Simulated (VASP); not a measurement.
# KAg2F3 (Immm) in VASP: single point with PBE

Aim: the single point of KAg2F3 with PBE.

Program: VASP 6.6.1. These are calculated values, not measurements. Logs are shortened: lines on timing, memory, paths and dates and some standing lists are left out, and cuts for length are marked.

### 1 Starting point

It takes space group Immm (No. 71, orthorhombic). Conventional cell: a = 3.643 Å, b = 5.241 Å, c = 10.726 Å, α = 90.00°, β = 90.00°, γ = 90.00°. K (site symmetry mmm) is surrounded by 6 F at 2.62 to 2.65 Å. Around Ag (site symmetry mm2) lie 6 F at 2.46 to 2.62 Å. Around F (site symmetry mmm) lie 4 Ag at 2.55 Å and 2 K at 2.62 Å. F (site symmetry mm2) is surrounded by 4 Ag at 2.46 to 2.62 Å and 2 K at 2.65 Å.

The cell comes from a database or a generator and needn't be the stable form of this composition.

### 2 Single point, PBE

INCAR

```
SYSTEM = KAg2F3
  ALGO = Fast
  EDIFF = 1E-7
  ENCUT = 520
  GGA = PE
  ISIF = 2
  ISMEAR = 0
  LASPH = .True.
  LCHARG = .True.
  LELF = .True.
  LREAL = .False.
  LVHAR = .True.
  LWAVE = .False.
  NBANDS = 35
  NELM = 100
  PREC = Accurate
  SIGMA = 0.1
```

KPOINTS

```
k-points
0
Gamma
  10 10 10
  0 0 0
```

POSCAR

```
KAg2F3
1.0
    0.0000000000      2.5759603007     -2.5759603007
    5.2410324592      0.0000000000      0.0000000000
   -2.6205162296     -5.0802887705     -2.5043284699
K Ag F
1 2 3
Direct
    1.0000000000      0.0000000000      1.0000000000
    0.3335458730      0.3335458730      0.6670917459
    0.6664541270      0.6664541270      0.3329082541
    0.0000000000      0.5000000000      0.0000000000
    0.3201413299      0.8201413299      0.6402826598
    0.6798586701      0.1798586701      0.3597173402
```

Potentials or basis: VASP PAW PBE potentials, release 64 (K_sv, Ag, F).

Launch:

```console
> cat potpaw_PBE.64/K_sv/POTCAR potpaw_PBE.64/Ag/POTCAR potpaw_PBE.64/F/POTCAR > POTCAR
> mpirun -np 1 vasp_std > vasp.out
```

OUTCAR:

```text
SYSTEM = KAg2F3
   EDIFF = 1E-7
   ENCUT = 520
   GGA = PE
   ISIF = 2
   ISMEAR = 0
   LASPH = .True.
   LREAL = .False.
   NELM = 100
   PREC = Accurate

 ion  position               nearest neighbor table
   1  0.000  0.000  0.000-   4 2.62   4 2.62   6 2.65   5 2.65   6 2.65   5 2.65   2 3.58   3 3.58
                             3 3.66   2 3.66   2 3.66   3 3.66   3 3.66   2 3.66   3 3.66   2 3.66
   2  0.334  0.334  0.667-   6 2.46   6 2.46   4 2.55   4 2.55   5 2.62   5 2.62   3 3.57   1 3.58
                             1 3.66   1 3.66   1 3.66   1 3.66
   3  0.666  0.666  0.333-   5 2.46   5 2.46   4 2.55   4 2.55   6 2.62   6 2.62   2 3.57   1 3.58
                             1 3.66   1 3.66   1 3.66   1 3.66
   4  0.000  0.500  0.000-   3 2.55   2 2.55   3 2.55   2 2.55   1 2.62   1 2.62
   5  0.320  0.820  0.640-   3 2.46   3 2.46   2 2.62   2 2.62   1 2.65   1 2.65
   6  0.680  0.180  0.360-   2 2.46   2 2.46   3 2.62   3 2.62   1 2.65   1 2.65

  LATTYP: Found a body centered orthorhombic cell.
 ALAT       =     3.6429579934
 B/A-ratio  =     1.4386749638
 C/A-ratio  =     2.9443843674

  Lattice vectors:

 A1 = (   2.6205162296,   5.0802887705,   2.5043284699)
 A2 = (  -2.6205162296,   2.5043284698,   5.0802887706)
 A3 = (   2.6205162296,  -5.0802887705,  -2.5043284699)

Analysis of symmetry for initial positions (statically):
=====================================================================
 Subroutine PRICEL returns:
 Original cell was already a primitive cell.

 Routine SETGRP: Setting up the symmetry group for a
 body centered orthorhombic supercell.

 Subroutine GETGRP returns: Found  8 space group operations
 (whereof  8 operations were pure point group operations)
 out of a pool of  8 trial point group operations.

The static configuration has the point symmetry D_2h.

Analysis of symmetry for dynamics (positions and initial velocities):
=====================================================================
 Subroutine PRICEL returns:
 Original cell was already a primitive cell.

 Routine SETGRP: Setting up the symmetry group for a
 body centered orthorhombic supercell.

 Subroutine GETGRP returns: Found  8 space group operations
 (whereof  8 operations were pure point group operations)
 out of a pool of  8 trial point group operations.

The dynamic configuration has the point symmetry D_2h.

 Subroutine INISYM returns: Found  8 space group operations
 (whereof  8 operations are pure point group operations),
 and found     1 'primitive' translations

----------------------------------------------------------------------------------------

                                     Primitive cell

  volume of cell :     102.3976

  direct lattice vectors                    reciprocal lattice vectors
     0.000000000  2.575960301 -2.575960301     0.000000000  0.128179465 -0.260025275
     5.241032459  0.000000000  0.000000000     0.190802100 -0.065922905 -0.065922905
    -2.620516230 -5.080288771 -2.504328470     0.000000000 -0.131845810 -0.131845810

  length of vectors
     3.642957993  5.241032459  6.240841320     0.289901913  0.212360778  0.186458132

  position of ions in fractional coordinates (direct lattice)
     0.000000000  0.000000000  0.000000000
     0.333545873  0.333545873  0.667091746
     0.666454127  0.666454127  0.332908254
     0.000000000  0.500000000  0.000000000
     0.320141330  0.820141330  0.640282660
     0.679858670  0.179858670  0.359717340

  ion indices of the primitive-cell ions
   primitive index   ion index
                 1           1
                 2           2
                 3           3
                 4           4
                 5           5
                 6           6

----------------------------------------------------------------------------------------

 KPOINTS: k-points

Automatic generation of k-mesh.
 Grid dimensions read from file:
 generate k-points for:   10   10   10

 Generating k-lattice:

  Cartesian coordinates                     Fractional coordinates (reciprocal lattice)
     0.000000000  0.012817947 -0.026002527     0.100000000  0.000000000  0.000000000
     0.019080210 -0.006592290 -0.006592290     0.000000000  0.100000000 -0.000000000
     0.000000000 -0.013184581 -0.013184581     0.000000000  0.000000000  0.100000000

  Length of vectors
     0.028990191  0.021236078  0.018645813

  Shift w.r.t. Gamma in fractional coordinates (k-lattice)
     0.000000000  0.000000000  0.000000000

 Subroutine IBZKPT returns following result:
 ===========================================

 Found    171 irreducible k-points:

 Following reciprocal coordinates:
            Coordinates               Weight
  0.000000  0.000000  0.000000      1.000000
  0.100000  0.000000  0.000000      4.000000
  0.200000  0.000000  0.000000      4.000000
  0.300000  0.000000  0.000000      4.000000
  0.400000  0.000000  0.000000      4.000000
  0.500000  0.000000 -0.000000      2.000000
[... 16 lines left out ...]
 -0.400000  0.200000  0.000000      8.000000
 -0.300000  0.200000  0.000000      8.000000
 [... further k-points ...]
   k-points           NKPTS =    171   k-points in BZ     NKDIM =    171   number of bands    NBANDS=     35
   number of dos      NEDOS =    301   number of ions     NIONS =      6
   total plane-waves  NPLWV =  53760
   dimension x,y,z NGX =    28 NGY =   40 NGZ =   48
   dimension x,y,z NGXF=    56 NGYF=   80 NGZF=   96
   ions per type =               1   2   3
   NGX,Y,Z   is equivalent  to a cutoff of  12.78, 12.69, 12.79 a.u.
   NGXF,Y,Z  is equivalent  to a cutoff of  25.56, 25.38, 25.57 a.u.
 SYSTEM =  KAg2F3
   PREC   = accura    normal or accurate (medium, high low for compatibility)
   ISTART =      0    job   : 0-new  1-cont  2-samecut
   ICHARG =      2    charge: 1-file 2-atom 10-const
   ISPIN  =      1    spin polarized calculation?
   LNONCOLLINEAR =      F non collinear calculations
   LSORBIT =      F    spin-orbit coupling
   LASPH  =      T    aspherical Exc in radial PAW
   ENCUT  =  520.0 eV  38.22 Ry    6.18 a.u.   6.77  9.74 11.60*2*pi/ulx,y,z
   NELM   =    100;   NELMIN=  2; NELMDL= -5     # of ELM steps
   EDIFF  = 0.1E-06   stopping-criterion for ELM
   LREAL  =      F    real-space projection
   EDIFFG = 0.1E-05   stopping-criterion for IOM
   NSW    =      0    number of steps for IOM
   IBRION =     -1    ionic relax: 0-MD 1-quasi-New 2-CG
   NFREE  =      0    steps in history (QN), initial steepest desc. (CG)
   ISIF   =      2    stress and relaxation
   ISYM   =      2    0-nonsym 1-usesym 2-fastsym
   POTIM  = 0.5000    time-step for ionic-motion
   TEBEG  =    0.0;   TEEND  =   0.0 temperature during run
   PSTRESS=    0.0 pullay stress
   NELECT =      52.0000    total number of electrons
   NUPDOWN=      -1.0000    fix difference up-down
   EMIN   =  10.00;   EMAX   =-10.00  energy-range for DOS
   EFERMI =   0.00;   METHOD = LEGACY
   ISMEAR =     0;   SIGMA  =   0.10  broadening in eV -4-tet -1-fermi 0-gaus
   EFERMI_NEDOS =   21; number of points for ismear=-14 and -15
   IALGO  =     68    algorithm
   IMIX   =      4    mixing-type and parameters
     AMIX     =   0.40;   BMIX     =  1.00
     AMIX_MAG =   1.60;   BMIX_MAG =  1.00
  volume/ion in A,a.u.               =      17.07       115.17
  Fermi-wavevector in a.u.,A,eV,Ry     =   1.306109  2.468188 23.210456  1.705920
  Thomas-Fermi vector in A             =   2.436933
   LORBIT       =      0    0 simple, 1 ext, 2 COOP (PROOUT), +10 PAW based schemes
   GGA     = PE    functional components
   LHFCALC =     F    Hartree Fock is set to
   AEXX    =    0.0000 exact exchange contribution
   IVDW    =     0    specifies the selected vdW correction
   LEPSILON=     F    determine dielectric tensor
   LRPA    =     F    only Hartree local field effects (RPA)
 non-spin polarized calculation
 RMM-DIIS sequential band-by-band and
 Gauss-broadening in eV      SIGMA  =   0.10
  energy-cutoff  :      520.00
  volume of cell :      102.40
 maximum number of plane-waves:      2779
   NGX = 13   NGY = 19   NGZ = 23

 number of electron      51.9999995 magnetization

 Free energy of the ion-electron system (eV)
  ---------------------------------------------------
  ext. energy  EPLUGINS =         0.00000000
  ---------------------------------------------------
  free energy    TOTEN  =       -21.09607824 eV

  energy without entropy =      -21.09607824  energy(sigma->0) =      -21.09607824

 E-fermi :   1.5853     XC(G=0):  -9.5575

 val. band max:        1.1550689015   @ k =   0.0000   0.0000   0.0000
 cond. band min:       1.9889603066   @ k =   0.0000   0.0000   0.0000
 fundamental gap:      0.8338914050
 Fermi energy:         1.5852807940

 k-point     1 :       0.0000    0.0000    0.0000
  band No.  band energies     occupation
      1     -26.7431      2.00000
      2     -20.1878      2.00000
      3     -20.1135      2.00000
      4     -20.0981      2.00000
      5     -10.3496      2.00000
      6     -10.2197      2.00000
[... 27 lines left out ...]
     34      11.6766      0.00000
     35      12.3208      0.00000

 k-point     2 :       0.1000    0.0000    0.0000
  band No.  band energies     occupation
      1     -26.7389      2.00000
      2     -20.1840      2.00000
      3     -20.1153      2.00000
      4     -20.0950      2.00000
      5     -10.3441      2.00000
      6     -10.2246      2.00000
[... 27 lines left out ...]
     34      11.9884      0.00000
     35      12.0385      0.00000

 k-point     3 :       0.2000    0.0000    0.0000
  band No.  band energies     occupation
      1     -26.7282      2.00000
      2     -20.1727      2.00000
      3     -20.1183      2.00000
      4     -20.0896      2.00000
      5     -10.3297      2.00000
      6     -10.2461      2.00000
[... 27 lines left out ...]
     34      11.4394      0.00000
     35      12.0172      0.00000
[... 723 lines left out ...]
 k-point    23 :      -0.4000    0.2000    0.0000
  band No.  band energies     occupation
      1     -26.7024      2.00000
      2     -20.1521      2.00000
      3     -20.1158      2.00000
      4     -20.0879      2.00000
      5     -10.4289      2.00000
      6     -10.2674      2.00000
[... 27 lines left out ...]
     34      11.4395      0.00000
     35      12.2805      0.00000

 k-point    24 :      -0.3000    0.2000    0.0000
  band No.  band energies     occupation
      1     -26.7132      2.00000
      2     -20.1640      2.00000
      3     -20.1166      2.00000
      4     -20.0891      2.00000
      5     -10.3479      2.00000
      6     -10.2563      2.00000
[... 27 lines left out ...]
     34      11.4326      0.00000
     35      11.9160      0.00000

 [... further k-points ...]

------------------------ aborting loop because EDIFF is reached ----------------------------------------

  FORCE on cell =-STRESS in cart. coord.  units (eV):
  Direction    XX          YY          ZZ          XY          YZ          ZX
  --------------------------------------------------------------------------------------
  -------------------------------------------------------------------------------------
  Total        0.0123285     -0.1175687     -0.1175687      0.0000000     -0.0256450      0.0000000
  in kB        0.1928996     -1.8395544     -1.8395544      0.0000000     -0.4012580      0.0000000
  external PRESSURE =      -1.1620697 kB  Pullay stress =       0.0000000 kB

 VOLUME and BASIS-vectors are now :
 -----------------------------------------------------------------------------
  energy-cutoff  :      520.00
  volume of cell :      102.40
      direct lattice vectors                 reciprocal lattice vectors
     0.000000000  2.575960301 -2.575960301     0.000000000  0.128179465 -0.260025275
     5.241032459  0.000000000  0.000000000     0.190802100 -0.065922905 -0.065922905
    -2.620516230 -5.080288771 -2.504328470     0.000000000 -0.131845810 -0.131845810

 POSITION                                       TOTAL-FORCE (eV/Angst)
 -----------------------------------------------------------------------------------
      0.00000      0.00000      0.00000        -0.000000      0.000000     -0.000000
      0.00000     -2.52982     -2.52982         0.000000     -0.001145     -0.001145
      2.62052      0.02549     -2.55047        -0.000000      0.001145      0.001145
      2.62052      0.00000      0.00000         0.000000      0.000000     -0.000000
      2.62052     -2.42815     -2.42815        -0.000000      0.010375      0.010375
      0.00000     -0.07618     -2.65214         0.000000     -0.010375     -0.010375
 -----------------------------------------------------------------------------------
    total drift:                               -0.000000     -0.000000     -0.000000

  FREE ENERGIE OF THE ION-ELECTRON SYSTEM (eV)
  ---------------------------------------------------
  free  energy   TOTEN  =       -21.0960782402 eV

  energy  without entropy=      -21.0960782402  energy(sigma->0) =      -21.09607824
```

It took 11 min on 1 thread of AMD EPYC 9R45 (Zen 5), shared host; peak memory 0.59 GiB.

Results:

| Item | Value |
| --- | --- |
| Free energy | -21.0961 eV |
| Pressure | -0.1 GPa |
| Largest force | 0.015 eV/Å |
| Band gap on the k mesh | 0.83 eV, direct |

Forces on the atoms (eV/Å):
```
K    0.000  0.000  0.000
Ag   0.000 -0.001 -0.001
Ag   0.000  0.001  0.001
F    0.000  0.000  0.000
F    0.000  0.010  0.010
F    0.000 -0.010 -0.010
```

Stress tensor (GPa, compression positive):
```
 0.02  0.00  0.00
 0.00 -0.18 -0.04
 0.00 -0.04 -0.18
```

A k mesh can miss the band edges.
